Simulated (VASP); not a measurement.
# GW on AlP: a test of the settings, part 3 of 3

Aim: test the GW correction to the gap of AlP. The starting structure is a computed structure from the Materials Project. Cell and atoms stay as given.

VASP 6.6.1.

Results so far: G0W0 (response cutoff 100 eV, 4×4×4 mesh) 2.16 eV; G0W0 (response cutoff 160 eV, 4×4×4 mesh) 2.28 eV; G0W0 (response cutoff 240 eV, 4×4×4 mesh) 2.34 eV; GW0 with iterated eigenvalues (response cutoff 160 eV, 4×4×4 mesh) 2.44 eV; G0W0 (response cutoff 100 eV, 6×6×6 mesh) 2.21 eV.

### Step 7. G0W0 (response cutoff 100 eV, 4×4×4 mesh, 12 empty bands)

Level of this step: G0W0 on LDA; plane waves and PAW (P_GW, Al_GW) (VASP).

It reads the orbitals and their derivatives (WAVECAR and WAVEDER) of a run with the empty bands, which follows a ground-state run; neither is shown.

INCAR

```
SYSTEM = AlP
PREC = Accurate
ENCUT = 300
ISMEAR = 0
SIGMA = 0.01
LREAL = .FALSE.
GGA = CA
NBANDS = 16
ALGO = EVGW0
NELMGW = 1
ENCUTGW = 100
NOMEGA = 40
PRECFOCK = Fast
NBANDSGW = 16
LWAVE = .FALSE.
LCHARG = .FALSE.
```

POSCAR

```
AlP
1.0
    0.0000000000      2.7364837130      2.7364837130
    2.7364837130      0.0000000000      2.7364837130
    2.7364837130      2.7364837130      0.0000000000
P Al
1 1
Direct
    0.2500000000      0.2500000000      0.2500000000
    0.0000000000      0.0000000000      0.0000000000
```

KPOINTS

```
Automatic mesh
0
Gamma
4 4 4
0 0 0
```

PAW data sets: P_GW and Al_GW (LDA family, release 64).

The run is started by

```sh
> mpirun -np 8 vasp_std
```

Output:

```text
[banner, memory and clock lines left out]
running    8 mpi-ranks, on    1 nodes
[...]
[... a notice as in an earlier step ...]

 [... a notice as in an earlier step ...]

 LDA part: xc-table for (Slater(with rela. corr.)+CA(PZ))
 , standard interpolation
 found WAVECAR, reading the header
 POSCAR, INCAR and KPOINTS ok, starting setup
[...]
reading WAVECAR
 the WAVECAR file was read successfully
 initial charge from wavefunction
 available memory per node:     56.11 GB, setting MAXMEM to     57454

 The Fermi energy was updated, please check that it is located mid-gap
 values below the HOMO (VB) or above the LUMO (CB) will cause erroneous energies
 E-fermi :   4.4647

 calculate exact exchange contribution
 the WAVEDER file was read successfully
energies w=
    0.000    0.000    0.592    0.000    1.181    0.000    1.763    0.000
    2.336    0.000    2.897    0.000    3.446    0.000    3.983    0.000
    4.508    0.000    5.022    0.000    5.527    0.000    6.026    0.000
[...]
total number of BLAS operations          3.75 Gflops
NQ=   4    0.2500    0.2500    0.0000,
|.........|.........|.........|.........|.........|.........|.........|.........
 performed         78000 updates of chi_q(r,r)
 total number of BLAS operations          5.14 Gflops
NQ=   5    0.5000    0.2500    0.0000,
|.........|.........|.........|.........|.........|.........|.........|.........
 performed        113000 updates of chi_q(r,r)
 total number of BLAS operations          7.67 Gflops
NQ=   6   -0.2500    0.2500    0.0000,
|.........|.........|.........|.........|.........|.........|.........|.........
 performed        144000 updates of chi_q(r,r)
 total number of BLAS operations          9.87 Gflops
NQ=   7    0.5000    0.5000    0.0000,
|.........|.........|.........|.........|.........|.........|.........|.........
 performed        161000 updates of chi_q(r,r)
 total number of BLAS operations         11.05 Gflops
NQ=   8   -0.2500    0.5000    0.2500,
|.........|.........|.........|.........|.........|.........|.........|.........
 performed        184000 updates of chi_q(r,r)
 total number of BLAS operations         12.93 Gflops
 resolving degeneracies of screened two electron integrals

 calculate QP shifts <psi_nk| G(iteration)W_0 |psi_nk>: iteration 1
 entering main loop
```

Wall time 4.4 s (8 MPI ranks of Intel Xeon Platinum 8488C (Sapphire Rapids), shared host); peak memory 0.93 GiB.

OUTCAR, selected parts (step 7):

```text
 QP shifts <psi_nk| G(iteration)W_0 |psi_nk>: iteration 1
 for sc-GW calculations column KS-energies equals QP-energies in previous step
 and V_xc(KS)=  KS-energies - (<T + V_ion + V_H > + <T+V_H+V_ion>^1  + <V_x>^1)
 k-point   1 :       0.0000    0.0000    0.0000
  band No.  KS-energies  QP-energies   sigma(KS)   V_xc(KS)     V^pw_x(r,r')   Z            occupation Imag(sigma)
      1      -7.7217      -7.6829     -11.1159     -11.1743     -18.3474       0.6636       2.0000       1.4515
      2       3.7531       4.0784     -11.6466     -12.0738     -14.0813       0.7615       2.0000       0.0943
      3       3.7531       4.0784     -11.6466     -12.0738     -14.0813       0.7615       2.0000       0.0943
      4       3.7531       4.0784     -11.6466     -12.0738     -14.0813       0.7615       2.0000       0.0943
      5       6.7930       8.0458      -8.8687     -10.4902      -5.5607       0.7726       0.0000      -0.1025
      6       8.1825       9.5108      -8.1502      -9.8798      -4.8183       0.7680       0.0000      -0.1159
      7       8.1825       9.5108      -8.1502      -9.8798      -4.8183       0.7680       0.0000      -0.1159
      8       8.1825       9.5108      -8.1502      -9.8798      -4.8183       0.7680       0.0000      -0.1159
    ...

[... 1 part as in an earlier step ...]

[... 2 further parts left out ...]
[key lines of the parts left out:]
E-fermi :   4.4647
```

G0W0 (response cutoff 100 eV, 4×4×4 mesh, 12 empty bands): the quasiparticle gap on this mesh is 2.026 eV, +0.603 eV from the LDA gap on the same points, with 16 bands.

### Step 8. All runs side by side

```
                                                               run  LDA gap on the mesh (eV)  GW gap (eV)  correction (eV)  bands
                         G0W0 (response cutoff 100 eV, 4×4×4 mesh)                     1.423         2.16            0.736     96
                         G0W0 (response cutoff 160 eV, 4×4×4 mesh)                     1.423        2.281            0.858    192
                         G0W0 (response cutoff 240 eV, 4×4×4 mesh)                     1.423         2.34            0.917    352
GW0 with iterated eigenvalues (response cutoff 160 eV, 4×4×4 mesh)                     1.423        2.436            1.013    192
                         G0W0 (response cutoff 100 eV, 6×6×6 mesh)                     1.454        2.205            0.752     96
         G0W0 (response cutoff 100 eV, 4×4×4 mesh, 12 empty bands)                     1.423        2.026            0.603     16
```

### Step 9. What came out

```yaml
gap_g0w0_response_cutoff_100_ev_4x4x4_mesh: 2.160 eV
gap_g0w0_response_cutoff_160_ev_4x4x4_mesh: 2.281 eV
gap_g0w0_response_cutoff_240_ev_4x4x4_mesh: 2.340 eV
gap_gw0_with_iterated_eigenvalues_response_cutoff_160_ev_4x4x4_mesh: 2.436 eV
gap_g0w0_response_cutoff_100_ev_6x6x6_mesh: 2.205 eV
gap_g0w0_response_cutoff_100_ev_4x4x4_mesh_12_empty_bands: 2.026 eV
```

**Reading.** The correction to the LDA gap of AlP is +0.736 eV at a response cutoff of 100 eV, +0.858 eV at a response cutoff of 160 eV, +0.917 eV at a response cutoff of 240 eV. The number of bands rises with the cutoff. On a 6×6×6 mesh in place of 4×4×4 the correction is +0.752 eV against +0.736 eV. The quasiparticle gap is indirect in all runs, and the LDA gap on the same mesh may lie between other points, in which case the correction mixes two transitions. Iterating the eigenvalues in G raises the gap by +0.156 eV. With 12 empty bands alone, a slip made on purpose, the correction is +0.603 eV against +0.736 eV. Errors of the two band edges can cancel in a gap, so a value close to the better runs would prove nothing. From a response cutoff of 160 to 240 eV the correction still moves by +0.059 eV, so cutoff and bands aren't shown to be converged. The LDA gap along the bands, from another run on this structure, is 1.455 eV. On the 4×4×4 mesh it is 1.423 eV, lower, since the two runs differ in mesh, cutoff and data sets. On the 6×6×6 mesh it is 1.454 eV, so this mesh comes close to the edges. Further runs on this material are not shown.

[Lines on the potential files, build, host, timing and source positions are cut from VASP's logs without a mark.]

[Logs are printed without paths, hosts, clocks, repeated set-up lines and the standing remarks that a program may print on its own settings, such as how far it seeks lower states.]

[Hosts, paths, dates, database ids (printed as entryN), source tags and the programs' standing remarks are cut or masked in the printed files.]
